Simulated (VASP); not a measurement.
# BPt2 in VASP: notebook

Runs on BPt2. Level: PBEsol. Tasks: single point.

All numbers are computed with VASP 6.6.1; they aren't measurements. Logs are shortened: lines on timing, memory, paths and dates and some standing lists are left out, and cuts for length are marked.

**1. The cell of the first run**

Symmetry: P6_3/mmc, No. 194, hexagonal system. The conventional cell has a = 2.928 Å, b = 2.928 Å, c = 10.357 Å, α = 90.00°, β = 90.00°, γ = 120.00°. Within 2.9 Å of B (site symmetry -6m2) lie 6 Pt at 2.19 Å. Pt (site symmetry 3m) has 3 B at 2.19 Å and 1 Pt at 2.77 Å within 2.9 Å.

**2. Single point, PBEsol**

The input, INCAR:

```
PREC = Accurate
ENCUT = 520
EDIFF = 1E-6
ISMEAR = 0
SIGMA = 0.15
LREAL = F
LASPH = T
NELM = 100
ALGO = Normal
ISIF = 2
LWAVE = F
LCHARG = F
GGA = PS
NBANDS = 32
```

The input, KPOINTS:

```
regular mesh
0
Gamma
  8 8 2
```

The input, POSCAR:

```
BPt2
1.0
    2.9283120000      0.0000000000      0.0000000000
   -1.4641560000      2.5359930000      0.0000000000
    0.0000000000      0.0000000000     10.3572160000
B Pt
2 4
Direct
    0.6666666667      0.3333333333      0.7500000000
    0.3333333333      0.6666666667      0.2500000000
    0.6666666667      0.3333333333      0.3837940000
    0.3333333333      0.6666666667      0.6162060000
    0.3333333333      0.6666666667      0.8837940000
    0.6666666667      0.3333333333      0.1162060000
```

Potentials or basis: VASP PAW PBE potentials, release 64 (B, Pt).

Started as:

```
$ cat potpaw_PBE.64/B/POTCAR potpaw_PBE.64/Pt/POTCAR > POTCAR
$ mpirun -np 1 vasp_std > vasp.out
```

OUTCAR:

```text
PREC = Accurate
   ENCUT = 520
   EDIFF = 1E-6
   ISMEAR = 0
   LREAL = F
   LASPH = T
   NELM = 100
   ISIF = 2
   GGA = PS

 ion  position               nearest neighbor table
   1  0.667  0.333  0.750-   4 2.19   5 2.19   4 2.19   5 2.19   4 2.19   5 2.19
   2  0.333  0.667  0.250-   3 2.19   6 2.19   3 2.19   6 2.19   3 2.19   6 2.19
   3  0.667  0.333  0.384-   2 2.19   2 2.19   2 2.19   6 2.77   4 2.94   4 2.94   4 2.94
   4  0.333  0.667  0.616-   1 2.19   1 2.19   1 2.19   5 2.77   3 2.94   3 2.94   3 2.94
   5  0.333  0.667  0.884-   1 2.19   1 2.19   1 2.19   4 2.77   6 2.94   6 2.94   6 2.94
   6  0.667  0.333  0.116-   2 2.19   2 2.19   2 2.19   3 2.77   5 2.94   5 2.94   5 2.94

  LATTYP: Found a hexagonal cell.
 ALAT       =     2.9283120000
 C/A-ratio  =     3.5369236611

  Lattice vectors:

 A1 = (   2.9283120000,   0.0000000000,   0.0000000000)
 A2 = (  -1.4641560000,   2.5359930000,   0.0000000000)
 A3 = (   0.0000000000,   0.0000000000,  10.3572160000)

Analysis of symmetry for initial positions (statically):
=====================================================================
 Subroutine PRICEL returns:
 Original cell was already a primitive cell.

 Routine SETGRP: Setting up the symmetry group for a
 hexagonal supercell.

 Subroutine GETGRP returns: Found 24 space group operations
 (whereof 12 operations were pure point group operations)
 out of a pool of 24 trial point group operations.

The static configuration has the point symmetry D_3d.
 The point group associated with its full space group is D_6h.

Analysis of symmetry for dynamics (positions and initial velocities):
=====================================================================
 Subroutine PRICEL returns:
 Original cell was already a primitive cell.

 Routine SETGRP: Setting up the symmetry group for a
 hexagonal supercell.

 Subroutine GETGRP returns: Found 24 space group operations
 (whereof 12 operations were pure point group operations)
 out of a pool of 24 trial point group operations.

The dynamic configuration has the point symmetry D_3d.
 The point group associated with its full space group is D_6h.

 Subroutine INISYM returns: Found 24 space group operations
 (whereof 12 operations are pure point group operations),
 and found     1 'primitive' translations

----------------------------------------------------------------------------------------

                                     Primitive cell

  volume of cell :      76.9145

  direct lattice vectors                    reciprocal lattice vectors
[... 96 lines left out ...]
   ISIF   =      2    stress and relaxation
   ISYM   =      2    0-nonsym 1-usesym 2-fastsym
   POTIM  = 0.5000    time-step for ionic-motion
   TEBEG  =    0.0;   TEEND  =   0.0 temperature during run
   PSTRESS=    0.0 pullay stress
   NELECT =      46.0000    total number of electrons
   NUPDOWN=      -1.0000    fix difference up-down
   EMIN   =  10.00;   EMAX   =-10.00  energy-range for DOS
   EFERMI =   0.00;   METHOD = LEGACY
   ISMEAR =     0;   SIGMA  =   0.15  broadening in eV -4-tet -1-fermi 0-gaus
   EFERMI_NEDOS =   21; number of points for ismear=-14 and -15
   IALGO  =     38    algorithm
   IMIX   =      4    mixing-type and parameters
     AMIX     =   0.40;   BMIX     =  1.00
     AMIX_MAG =   1.60;   BMIX_MAG =  1.00
  volume/ion in A,a.u.               =      12.82        86.51
  Fermi-wavevector in a.u.,A,eV,Ry     =   1.379298  2.606494 25.884563  1.902462
  Thomas-Fermi vector in A             =   2.504280
   LORBIT       =      0    0 simple, 1 ext, 2 COOP (PROOUT), +10 PAW based schemes
   GGA     = PS    functional components
   LHFCALC =     F    Hartree Fock is set to
   AEXX    =    0.0000 exact exchange contribution
   IVDW    =     0    specifies the selected vdW correction
   LEPSILON=     F    determine dielectric tensor
   LRPA    =     F    only Hartree local field effects (RPA)
 non-spin polarized calculation
 Gauss-broadening in eV      SIGMA  =   0.15
  energy-cutoff  :      520.00
  volume of cell :       76.91
 maximum number of plane-waves:      2106
 NGX is ok and might be reduce to    24
   NGX = 11   NGY = 11   NGZ = 39

 number of electron      45.9999998 magnetization

 Free energy of the ion-electron system (eV)
  ---------------------------------------------------
  ext. energy  EPLUGINS =         0.00000000
  ---------------------------------------------------
  free energy    TOTEN  =       -43.14173322 eV

  energy without entropy =      -43.11920655  energy(sigma->0) =      -43.13046989

 E-fermi :  10.0247     XC(G=0): -13.1005

 val. band max:        9.9395379152   @ k =   0.2500   0.2500   0.5000
 cond. band min:      10.1773086625   @ k =   0.3750   0.1250   0.0000
 fundamental gap:      0.2377707472
 Fermi energy:        10.0246706272

 k-point     1 :       0.0000    0.0000    0.0000
  band No.  band energies     occupation
      1      -2.0724      2.00000
      2      -1.3554      2.00000
      3       0.9996      2.00000
      4       2.0873      2.00000
      5       3.9956      2.00000
      6       4.5952      2.00000
[... 689 lines left out ...]
     31      17.6057      0.00000
     32      17.6057      0.00000

------------------------ aborting loop because EDIFF is reached ----------------------------------------

  FORCE on cell =-STRESS in cart. coord.  units (eV):
  Direction    XX          YY          ZZ          XY          YZ          ZX
  --------------------------------------------------------------------------------------
  -------------------------------------------------------------------------------------
  Total       -2.2158146     -2.2158154     -2.2558643      0.0000000      0.0000000      0.0000000
  in kB      -46.1567880    -46.1568032    -46.9910475      0.0000000      0.0000000      0.0000000
  external PRESSURE =     -46.4348796 kB  Pullay stress =       0.0000000 kB

 VOLUME and BASIS-vectors are now :
 -----------------------------------------------------------------------------
  energy-cutoff  :      520.00
  volume of cell :       76.91
      direct lattice vectors                 reciprocal lattice vectors
     2.928312000  0.000000000  0.000000000     0.341493666  0.197161427  0.000000000
    -1.464156000  2.535993000  0.000000000     0.000000000  0.394322855  0.000000000
     0.000000000  0.000000000 10.357216000     0.000000000  0.000000000  0.096551042

 POSITION                                       TOTAL-FORCE (eV/Angst)
 -----------------------------------------------------------------------------------
      1.46416      0.84533      7.76791         0.000000     -0.000000      0.000000
     -0.00000      1.69066      2.58930        -0.000000      0.000000      0.000000
      1.46416      0.84533      3.97504         0.000000      0.000000      0.040818
     -0.00000      1.69066      6.38218        -0.000000     -0.000000     -0.040818
     -0.00000      1.69066      9.15365        -0.000000      0.000000      0.040818
      1.46416      0.84533      1.20357         0.000000     -0.000000     -0.040818
 -----------------------------------------------------------------------------------
    total drift:                               -0.000000      0.000000     -0.000000

  FREE ENERGIE OF THE ION-ELECTRON SYSTEM (eV)
  ---------------------------------------------------
  free  energy   TOTEN  =       -43.1417332198 eV

  energy  without entropy=      -43.1192065506  energy(sigma->0) =      -43.13046989
```

Wall time 42 s (1 thread of AMD EPYC 7R13 (Zen 3), shared host); peak memory 0.19 GiB.

What came out:

```
Free energy            : -43.1417 eV
Pressure               : -4.6 GPa
Largest force          : 0.041 eV/Å
Band gap on the k mesh : zero (band 23 reaches 11.37 eV, above the bottom of band 24 at 8.47 eV)
```

Forces on the atoms (eV/Å):
```
B    0.000  0.000  0.000
B    0.000  0.000  0.000
Pt   0.000  0.000  0.041
Pt   0.000  0.000 -0.041
Pt   0.000  0.000  0.041
Pt   0.000  0.000 -0.041
```

Caveat: the PAW data sets were made with another functional, which shifts forces and pressure a little; spin-orbit coupling is left out, which moves the levels of the heavy elements.

**3. Single point, PBEsol**

The input, INCAR:

```
  PREC = Accurate
  ENCUT = 520
  EDIFF = 1E-6
  ISMEAR = 0
  SIGMA = 0.15
  LREAL = False
  LASPH = True
  NELM = 60
  ALGO = Normal
  ISIF = 2
  LWAVE = False
  LCHARG = True
  GGA = PS
  LELF = True
  LVHAR = True
  NBANDS = 32
```

The input, KPOINTS:

```
Automatic mesh
0
Gamma
  8 8 2
```

Edit POSCAR of step 2 so:

```diff
@@ -13,2 +13,2 @@
     0.3333333333      0.6666666667      0.8837940000
-    0.6666666667      0.3333333333      0.1162060000
+    0.6627234381      0.3254468762      0.1162060000
```

Potentials or basis: VASP PAW PBE potentials, release 64 (B, Pt).

Started as:

```
$ cat potpaw_PBE.64/B/POTCAR potpaw_PBE.64/Pt/POTCAR > POTCAR
$ mpirun -np 1 vasp_std > vasp.out
```

Wall time 1.7 min (1 thread of AMD EPYC 7R13 (Zen 3), shared host); peak memory 0.22 GiB.

Results (log left out):

- Free energy: -43.1411 eV
- Pressure: -4.6 GPa
- Largest force: 0.077 eV/Å
- Band gap on the k mesh: zero (band 23 reaches 11.37 eV, above the bottom of band 24 at 8.48 eV)

Forces on the atoms (eV/Å):
```
B    0.000 -0.003  0.000
B    0.000 -0.075  0.003
Pt   0.000  0.009  0.041
Pt   0.000 -0.003 -0.041
Pt   0.000  0.008  0.041
Pt   0.000  0.063 -0.044
```

Stress tensor (GPa, compression positive):
```
-4.71  0.00  0.00
 0.00 -4.47 -0.16
 0.00 -0.16 -4.65
```

Levels at points of the mesh, in eV from the Fermi level:
```
           k point  band 20  band 21  band 22  band 23  band 24  band 25  band 26  band 27
(0.00, 0.00, 0.00)    -2.43    -2.13    -2.10    -1.21    -1.21     0.15     2.19     5.87
(0.50, 0.00, 0.00)    -0.82    -0.78    -0.63    -0.16     0.62     0.68     1.13     3.84
(0.00, 0.50, 0.00)    -0.82    -0.78    -0.62    -0.15     0.62     0.67     1.11     3.83
(0.00, 0.00, 0.50)    -3.01    -1.54    -1.54    -1.53    -1.53     1.17     1.17     6.06
(0.50, 0.00, 0.50)    -0.90    -0.69    -0.69     0.32     0.32     0.90     0.91     4.50
(0.00, 0.50, 0.50)    -0.91    -0.69    -0.69     0.32     0.32     0.88     0.90     4.53
```

Caveat: the PAW data sets were made with another functional, which shifts forces and pressure a little; spin-orbit coupling is left out, which moves the levels of the heavy elements.

(Part 1 of 2 ends here.)
